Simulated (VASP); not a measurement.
# BiBrO (P4/nmm) in VASP: notebook

Runs on BiBrO. Level: PBEsol. Tasks: relaxation of shape and atoms at fixed volume, single point.

Everything below comes from runs of VASP 6.6.1. Logs are shortened: lines on timing, memory, paths and dates and some standing lists are left out, and cuts for length are marked.

## (1) The cell of the first run

Symmetry: P4/nmm, No. 129, tetragonal system. Conventional cell: a = 3.849 Å, b = 3.849 Å, c = 7.504 Å, α = 90.00°, β = 90.00°, γ = 90.00°. Within 3.0 Å of Bi (site symmetry 4mm) lie 4 O at 2.29 Å. Within 4.1 Å of Br (site symmetry 4mm) lie 6 Bi at 3.08 to 3.91 Å and 4 O at 3.30 Å and 8 Br at 3.47 to 3.85 Å. O (site symmetry -4m2) has 4 Bi at 2.29 Å and 4 O at 2.72 Å within 3.0 Å.

## (2) Relaxation of shape and atoms at fixed volume, PBEsol (volume scaled by 0.88)

File INCAR:

```
PREC = Accurate
ENCUT = 600
EDIFF = 1E-6
ISMEAR = 0
SIGMA = 0.02
LREAL = False
LASPH = True
NELM = 80
ALGO = Normal
ISIF = 4
LWAVE = False
LCHARG = False
GGA = PS
IBRION = 2
NSW = 50
EDIFFG = -0.01
```

File KPOINTS:

```
regular mesh
0
Gamma
  8 8 4
```

File POSCAR:

```
BiBrO
1.0
    3.8493049437      0.0000000000      0.0000000000
    0.0000000000      3.8493049437      0.0000000000
    0.0000000000      0.0000000000      7.5035660933
Bi Br O
2 2 2
Direct
    0.0000000000      0.5000000000      0.1642985660
    0.5000000000      0.0000000000      0.8357014340
    0.0000000000      0.5000000000      0.6429413640
    0.5000000000      0.0000000000      0.3570586360
    0.0000000000      0.0000000000      0.0000000000
    0.5000000000      0.5000000000      0.0000000000
```

Potentials or basis: VASP PAW PBE potentials, release 64 (Bi_d, Br, O).

On the command line:

```console
cat potpaw_PBE.64/Bi_d/POTCAR potpaw_PBE.64/Br/POTCAR potpaw_PBE.64/O/POTCAR > POTCAR
mpirun -np 1 vasp_std > vasp.out
```

OUTCAR:

```text
PREC = Accurate
   ENCUT = 600
   EDIFF = 1E-6
   ISMEAR = 0
   LREAL = False
   LASPH = True
   NELM = 80
   ISIF = 4
   GGA = PS
   IBRION = 2
   NSW = 50
   EDIFFG = -0.01

 ion  position               nearest neighbor table
   1  0.000  0.500  0.164-   5 2.29   6 2.29   5 2.29   6 2.29   4 3.08   4 3.08   4 3.08   4 3.08
                             2 3.67   2 3.67   2 3.67   2 3.67
   2  0.500  0.000  0.836-   5 2.29   6 2.29   6 2.29   5 2.29   3 3.08   3 3.08   3 3.08   3 3.08
                             1 3.67   1 3.67   1 3.67   1 3.67
   3  0.000  0.500  0.643-   2 3.08   2 3.08   2 3.08   2 3.08
   4  0.500  0.000  0.357-   1 3.08   1 3.08   1 3.08   1 3.08
   5  0.000  0.000  0.000-   1 2.29   2 2.29   1 2.29   2 2.29
   6  0.500  0.500  0.000-   1 2.29   2 2.29   2 2.29   1 2.29

  LATTYP: Found a simple tetragonal cell.
 ALAT       =     3.8493049437
 C/A-ratio  =     1.9493301266

  Lattice vectors:

 A1 = (   3.8493049437,   0.0000000000,   0.0000000000)
 A2 = (   0.0000000000,   3.8493049437,   0.0000000000)
 A3 = (   0.0000000000,   0.0000000000,   7.5035660933)

Analysis of symmetry for initial positions (statically):
=====================================================================
 Subroutine PRICEL returns:
 Original cell was already a primitive cell.

 Routine SETGRP: Setting up the symmetry group for a
 simple tetragonal supercell.

 Subroutine GETGRP returns: Found 16 space group operations
 (whereof  8 operations were pure point group operations)
 out of a pool of 16 trial point group operations.

The static configuration has the point symmetry D_2d.
 The point group associated with its full space group is D_4h.

Analysis of symmetry for dynamics (positions and initial velocities):
=====================================================================
 Subroutine PRICEL returns:
 Original cell was already a primitive cell.

 Routine SETGRP: Setting up the symmetry group for a
 simple tetragonal supercell.

 Subroutine GETGRP returns: Found 16 space group operations
 (whereof  8 operations were pure point group operations)
 out of a pool of 16 trial point group operations.

The dynamic configuration has the point symmetry D_2d.
 The point group associated with its full space group is D_4h.

 Subroutine INISYM returns: Found 16 space group operations
 (whereof  8 operations are pure point group operations),
 and found     1 'primitive' translations

----------------------------------------------------------------------------------------

                                     Primitive cell

  volume of cell :     111.1815

  direct lattice vectors                    reciprocal lattice vectors
     3.849304944  0.000000000  0.000000000     0.259787160  0.000000000  0.000000000
     0.000000000  3.849304944  0.000000000     0.000000000  0.259787160  0.000000000
     0.000000000  0.000000000  7.503566093     0.000000000  0.000000000  0.133269966

  length of vectors
     3.849304944  3.849304944  7.503566093     0.259787160  0.259787160  0.133269966

  position of ions in fractional coordinates (direct lattice)
     0.000000000  0.500000000  0.164298566
     0.500000000  0.000000000  0.835701434
     0.000000000  0.500000000  0.642941364
     0.500000000  0.000000000  0.357058636
     0.000000000  0.000000000  0.000000000
     0.500000000  0.500000000  0.000000000

  ion indices of the primitive-cell ions
   primitive index   ion index
                 1           1
                 2           2
                 3           3
                 4           4
                 5           5
                 6           6

----------------------------------------------------------------------------------------

 KPOINTS: regular mesh

Automatic generation of k-mesh.
 Grid dimensions read from file:
 generate k-points for:    8    8    4

 Generating k-lattice:

  Cartesian coordinates                     Fractional coordinates (reciprocal lattice)
     0.032473395  0.000000000  0.000000000     0.125000000  0.000000000  0.000000000
     0.000000000  0.032473395  0.000000000     0.000000000  0.125000000  0.000000000
     0.000000000  0.000000000  0.033317492     0.000000000  0.000000000  0.250000000

  Length of vectors
     0.032473395  0.032473395  0.033317492

  Shift w.r.t. Gamma in fractional coordinates (k-lattice)
     0.000000000  0.000000000  0.000000000

 Subroutine IBZKPT returns following result:
 ===========================================

 Found     45 irreducible k-points:

 Following reciprocal coordinates:
            Coordinates               Weight
  0.000000  0.000000  0.000000      1.000000
  0.125000  0.000000  0.000000      4.000000
  0.250000  0.000000  0.000000      4.000000
  0.375000  0.000000  0.000000      4.000000
  0.500000  0.000000  0.000000      2.000000
  0.125000  0.125000  0.000000      4.000000
[... 16 lines left out ...]
  0.375000  0.125000  0.250000     16.000000
  0.500000  0.125000  0.250000      8.000000
 [... further k-points ...]
   k-points           NKPTS =     45   k-points in BZ     NKDIM =     45   number of bands    NBANDS=     33
   number of dos      NEDOS =    301   number of ions     NIONS =      6
   total plane-waves  NPLWV =  61440
   dimension x,y,z NGX =    32 NGY =   32 NGZ =   60
   dimension x,y,z NGXF=    64 NGYF=   64 NGZF=  120
   ions per type =               2   2   2
   NGX,Y,Z   is equivalent  to a cutoff of  13.82, 13.82, 13.29 a.u.
   NGXF,Y,Z  is equivalent  to a cutoff of  27.64, 27.64, 26.59 a.u.
 SYSTEM =  unknown system
   PREC   = accura    normal or accurate (medium, high low for compatibility)
   ISTART =      0    job   : 0-new  1-cont  2-samecut
   ICHARG =      2    charge: 1-file 2-atom 10-const
   ISPIN  =      1    spin polarized calculation?
   LNONCOLLINEAR =      F non collinear calculations
   LSORBIT =      F    spin-orbit coupling
   LASPH  =      T    aspherical Exc in radial PAW
   ENCUT  =  600.0 eV  44.10 Ry    6.64 a.u.   7.69  7.69 14.99*2*pi/ulx,y,z
   NELM   =     80;   NELMIN=  2; NELMDL= -5     # of ELM steps
   EDIFF  = 0.1E-05   stopping-criterion for ELM
   LREAL  =      F    real-space projection
   EDIFFG = -.1E-01   stopping-criterion for IOM
   NSW    =     50    number of steps for IOM
   IBRION =      2    ionic relax: 0-MD 1-quasi-New 2-CG
   NFREE  =      1    steps in history (QN), initial steepest desc. (CG)
   ISIF   =      4    stress and relaxation
   ISYM   =      2    0-nonsym 1-usesym 2-fastsym
   POTIM  = 0.5000    time-step for ionic-motion
   TEBEG  =    0.0;   TEEND  =   0.0 temperature during run
   PSTRESS=    0.0 pullay stress
   NELECT =      56.0000    total number of electrons
   NUPDOWN=      -1.0000    fix difference up-down
   EMIN   =  10.00;   EMAX   =-10.00  energy-range for DOS
   EFERMI =   0.00;   METHOD = LEGACY
   ISMEAR =     0;   SIGMA  =   0.02  broadening in eV -4-tet -1-fermi 0-gaus
   EFERMI_NEDOS =   21; number of points for ismear=-14 and -15
   IALGO  =     38    algorithm
   IMIX   =      4    mixing-type and parameters
     AMIX     =   0.40;   BMIX     =  1.00
     AMIX_MAG =   1.60;   BMIX_MAG =  1.00
  volume/ion in A,a.u.               =      18.53       125.05
  Fermi-wavevector in a.u.,A,eV,Ry     =   1.302547  2.461457 23.084033  1.696629
  Thomas-Fermi vector in A             =   2.433608
   LORBIT       =      0    0 simple, 1 ext, 2 COOP (PROOUT), +10 PAW based schemes
   GGA     = PS    functional components
   LHFCALC =     F    Hartree Fock is set to
   AEXX    =    0.0000 exact exchange contribution
   IVDW    =     0    specifies the selected vdW correction
   LEPSILON=     F    determine dielectric tensor
   LRPA    =     F    only Hartree local field effects (RPA)
 conjugate gradient relaxation of ions
 non-spin polarized calculation
 Gauss-broadening in eV      SIGMA  =   0.02
  energy-cutoff  :      600.00
  volume of cell :      111.18
 maximum number of plane-waves:      3744
 NGX is ok and might be reduce to    32
   NGX = 15   NGY = 15   NGZ = 29

--------------------------------------- Ionic step        1  -------------------------------------------

 number of electron      55.9999999 magnetization

 Free energy of the ion-electron system (eV)
  ---------------------------------------------------
  ext. energy  EPLUGINS =         0.00000000
  ---------------------------------------------------
  free energy    TOTEN  =       -29.57711821 eV

  energy without entropy =      -29.57711821  energy(sigma->0) =      -29.57711821

------------------------ aborting loop because EDIFF is reached ----------------------------------------

  FORCE on cell =-STRESS in cart. coord.  units (eV):
  Direction    XX          YY          ZZ          XY          YZ          ZX
  --------------------------------------------------------------------------------------
  -------------------------------------------------------------------------------------
  Total        5.3146968      5.3146968      4.7206709      0.0000000     -0.0000000      0.0000000
  in kB       76.5872946     76.5872946     68.0271001      0.0000000     -0.0000000      0.0000000
  external PRESSURE =      73.7338964 kB  Pullay stress =       0.0000000 kB
[... 305 lines left out ...]
  energy  without entropy=      -29.6000898062  energy(sigma->0) =      -29.60008981

--------------------------------------- Ionic step        9  -------------------------------------------

 number of electron      55.9999985 magnetization

 Free energy of the ion-electron system (eV)
  ---------------------------------------------------
  ext. energy  EPLUGINS =         0.00000000
  ---------------------------------------------------
  free energy    TOTEN  =       -29.60010130 eV

  energy without entropy =      -29.60010130  energy(sigma->0) =      -29.60010130

 E-fermi :   5.6364     XC(G=0): -10.8696

 val. band max:        5.4985735300   @ k =   0.3750   0.0000   0.5000
 cond. band min:       7.6112831356   @ k =   0.0000   0.0000   0.5000
 fundamental gap:      2.1127096055
 Fermi energy:         5.6364082873

 k-point     1 :       0.0000    0.0000    0.0000
  band No.  band energies     occupation
      1     -16.6440      2.00000
      2     -16.4252      2.00000
      3     -16.4252      2.00000
      4     -16.4134      2.00000
      5     -16.4131      2.00000
      6     -16.3755      2.00000
[... 853 lines left out ...]
     32      10.4528      0.00000
     33      11.3527      0.00000

 [... further k-points ...]
[... 5 lines left out ...]
  --------------------------------------------------------------------------------------
  -------------------------------------------------------------------------------------
  Total        3.9089973      3.9089973      3.9304204      0.0000000      0.0000000      0.0000000
  in kB       56.3305003     56.3305003     56.6392171      0.0000000      0.0000000      0.0000000
  external PRESSURE =      56.4334059 kB  Pullay stress =       0.0000000 kB
[... 21 lines left out ...]
  FREE ENERGIE OF THE ION-ELECTRON SYSTEM (eV)
  ---------------------------------------------------
  free  energy   TOTEN  =       -29.6001012966 eV

  energy  without entropy=      -29.6001012966  energy(sigma->0) =      -29.60010130

 reached required accuracy - stopping structural energy minimisation
```

It took 17 min on 1 thread of Intel Xeon 6975P-C, shared host; peak memory 0.37 GiB.

What came out:

| Quantity | Value |
| --- | --- |
| Free energy | -29.6001 eV |
| Energy gained by relaxing | 3.8 meV/atom |
| Ionic steps | 9 |
| Pressure after relaxing | 5.6 GPa |
| Largest force after relaxing | 0.005 eV/Å |
| Band gap on the k mesh | 2.11 eV, indirect (least direct gap 2.42 eV) |

Forces in eV/Å, atoms in the order of the input:
```
Bi   0.000  0.000  0.005
Bi   0.000  0.000 -0.005
Br   0.000  0.000  0.002
Br   0.000  0.000 -0.002
O    0.000  0.000  0.000
O    0.000  0.000  0.000
```

The path:
```
step  energy change (eV)  largest force (eV/Å)  pressure (GPa)  volume (Å³)
   1              0.0000                0.4494            7.37       111.18
   2             -0.0142                0.1349            6.50       111.18
   3             -0.0152                0.1403            6.22       111.18
   4             -0.0202                0.0925            5.98       111.18
   5             -0.0229                0.0256            5.68       111.18
   6             -0.0229                0.0211            5.66       111.18
   7             -0.0229                0.0114            5.64       111.18
   8             -0.0230                0.0111            5.62       111.18
   9             -0.0230                0.0047            5.64       111.18
```

Final structure:
```
Bi Br O
1.0
     3.88068    0.00000    0.00000
     0.00000    3.88068    0.00000
     0.00000    0.00000    7.38272
Bi Br O
2 2 2
Direct
  0.00000 0.50000 0.16858
  0.50000 0.00000 0.83142
  0.00000 0.50000 0.63857
  0.50000 0.00000 0.36143
  0.00000 0.00000 0.00000
  0.50000 0.50000 0.00000
```

Caveat: the cell differs from its parent crystal (volume scaled by 0.88); the PAW data sets were made with another functional, which shifts forces and pressure a little; spin-orbit coupling is left out, which moves the levels of the heavy elements.

## (3) Single point, PBEsol (volume scaled by 0.94, then relaxed in part)

File INCAR:

```
SYSTEM = BiBrO
  PREC = Accurate
  ENCUT = 520
  EDIFF = 1E-6
  ISMEAR = 0
  SIGMA = 0.02
  LREAL = .FALSE.
  LASPH = .TRUE.
  NELM = 80
  ALGO = Normal
  ISIF = 2
  LWAVE = .FALSE.
  LCHARG = .FALSE.
  GGA = PS
  NBANDS = 37
```

File KPOINTS:

```
Automatic mesh
0
G
  8 8 4
  0 0 0
```

File POSCAR:

```
BiBrO
1.0
    3.8999730072      0.0000000000      0.0000000000
    0.0000000000      3.8999730072      0.0000000000
    0.0000000000      0.0000000000      7.8082610937
Bi Br O
2 2 2
Direct
    0.0000000000      0.5000000000      0.1600693463
    0.5000000000      0.0000000000      0.8399306537
    0.0000000000      0.5000000000      0.6483286597
    0.5000000000      0.0000000000      0.3516713403
    0.0000000000      0.0000000000      0.0000000000
    0.5000000000      0.5000000000      0.0000000000
```

Potentials or basis: VASP PAW PBE potentials, release 64 (Bi_d, Br, O).

On the command line:

```console
cat potpaw_PBE.64/Bi_d/POTCAR potpaw_PBE.64/Br/POTCAR potpaw_PBE.64/O/POTCAR > POTCAR
mpirun -np 1 vasp_std > vasp.out
```

Wall time 2.3 min (1 thread of Oxide Virtual Turin-like, shared host); peak memory 0.29 GiB.

The run converged. Its results:

```
Free energy            : -29.7610 eV
Pressure               : 1.8 GPa
Largest force          : 0.051 eV/Å
Band gap on the k mesh : 2.06 eV, indirect (least direct gap 2.29 eV)
```

Forces in eV/Å, atoms in the order of the input:
```
Bi   0.000  0.000  0.051
Bi   0.000  0.000 -0.051
Br   0.000  0.000 -0.004
Br   0.000  0.000  0.004
O    0.000  0.000  0.000
O    0.000  0.000  0.000
```

Stress tensor (GPa, compression positive):
```
1.87 0.00 0.00
0.00 1.87 0.00
0.00 0.00 1.78
```

Levels at points of the mesh, in eV from the valence-band top:
```
           k point  band 25  band 26  band 27  band 28  band 29  band 30  band 31  band 32
(0.00, 0.00, 0.00)    -1.22    -0.94    -0.94    -0.81     2.40     3.36     4.98     4.98
(0.50, 0.00, 0.00)    -0.77    -0.77    -0.16    -0.16     4.28     4.28     4.75     4.75
(0.50, 0.50, 0.00)    -1.01    -1.01    -0.88    -0.88     3.33     3.33     5.09     5.09
(0.00, 0.00, 0.50)    -0.90    -0.60    -0.60    -0.23     2.06     2.47     4.78     4.78
(0.50, 0.00, 0.50)    -0.78    -0.78    -0.11    -0.11     4.06     4.06     4.82     4.82
(0.50, 0.50, 0.50)    -1.39    -1.39    -1.01    -1.01     4.16     4.16     5.38     5.38
```

Caveat: the cell differs from its parent crystal (volume scaled by 0.94, then relaxed in part); the PAW data sets were made with another functional, which shifts forces and pressure a little; spin-orbit coupling is left out, which moves the levels of the heavy elements.

## (4) Single point, PBEsol (volume scaled by 0.97, then relaxed in part)

File INCAR:

```
PREC = Accurate
ENCUT = 520
EDIFF = 1E-6
ISMEAR = 0
SIGMA = 0.02
LREAL = F
LASPH = T
NELM = 100
ALGO = Normal
ISIF = 2
LWAVE = F
LCHARG = F
GGA = PS
NBANDS = 37
```

File KPOINTS:

```
regular mesh
0
Gamma
  8 8 4
```

File POSCAR:

```
BiBrO
1.0
    3.9030046350      0.0000000000      0.0000000000
    0.0000000000      3.9030046350      0.0000000000
    0.0000000000      0.0000000000      8.0449486398
Bi Br O
2 2 2
Direct
    0.0000000000      0.5000000000      0.1556887342
    0.5000000000      0.0000000000      0.8443112658
    0.0000000000      0.5000000000      0.6551259713
    0.5000000000      0.0000000000      0.3448740287
    0.0000000000      0.0000000000      0.0000000000
    0.5000000000      0.5000000000      0.0000000000
```

On the command line:

```console
cat potpaw_PBE.64/Bi_d/POTCAR potpaw_PBE.64/Br/POTCAR potpaw_PBE.64/O/POTCAR > POTCAR
mpirun -np 1 vasp_std > vasp.out
```

Run time: 2.4 min. Hardware: 1 thread of Oxide Virtual Turin-like, shared host; peak memory 0.29 GiB.

Results (log left out):

- Free energy: -29.7887 eV
- Pressure: 0.8 GPa
- Largest force: 0.044 eV/Å
- Band gap on the k mesh: 2.08 eV, indirect (least direct gap 2.29 eV)

Forces in eV/Å, atoms in the order of the input:
```
Bi   0.000  0.000  0.044
Bi   0.000  0.000 -0.044
Br   0.000  0.000 -0.013
Br   0.000  0.000  0.013
O    0.000  0.000  0.000
O    0.000  0.000  0.000
```

Levels at points of the mesh, in eV from the valence-band top:
```csv
k point,band 24,band 25,band 26,band 27,band 28,band 29,band 30,band 31,band 32,band 33
"(0.00, 0.00, 0.00)",-1.15,-1.15,-0.91,-0.91,-0.76,2.33,3.23,4.95,4.95,6.63
"(0.50, 0.00, 0.00)",-1.10,-0.66,-0.66,-0.15,-0.15,4.27,4.27,4.81,4.81,5.43
"(0.50, 0.50, 0.00)",-1.21,-0.98,-0.98,-0.85,-0.85,3.34,3.34,5.05,5.05,6.37
"(0.00, 0.00, 0.50)",-1.33,-0.95,-0.59,-0.59,-0.22,2.08,2.47,4.78,4.78,6.71
"(0.50, 0.00, 0.50)",-0.92,-0.67,-0.67,-0.11,-0.11,4.09,4.09,4.85,4.85,5.29
"(0.50, 0.50, 0.50)",-1.98,-1.23,-1.23,-0.98,-0.98,4.05,4.05,5.30,5.30,5.72
```

Caveat: the cell differs from its parent crystal (volume scaled by 0.97, then relaxed in part); the PAW data sets were made with another functional, which shifts forces and pressure a little; spin-orbit coupling is left out, which moves the levels of the heavy elements.

## (5) Summary

| task | cell | cutoff (eV) | gap on the mesh (eV) | pressure (GPa) | largest force (eV/Å) |
| --- | --- | --- | --- | --- | --- |
| relaxation of shape and atoms at fixed volume | relaxed from a = 3.849, b = 3.849, c = 7.504 Å, 6 atoms | 600 | 2.11 | 5.6 | - |
| single point | a = 3.900, b = 3.900, c = 7.808 Å, 6 atoms | 520 | 2.06 | 1.8 | 0.05 |
| single point | a = 3.903, b = 3.903, c = 8.045 Å, 6 atoms | 520 | 2.08 | 0.8 | 0.04 |

Alike in all rows: level PBEsol; potentials or basis VASP PAW PBE potentials, release 64 (Bi_d, Br, O); no spin polarisation; k mesh 8 × 8 × 4; smearing gaussian 0.02 eV.

Caveats: the PAW data sets were made with another functional, which shifts forces and pressure a little; spin-orbit coupling is left out, which moves the levels of the heavy elements.

Total energies depend on the potentials used, so only differences within one code and one set of settings carry meaning.
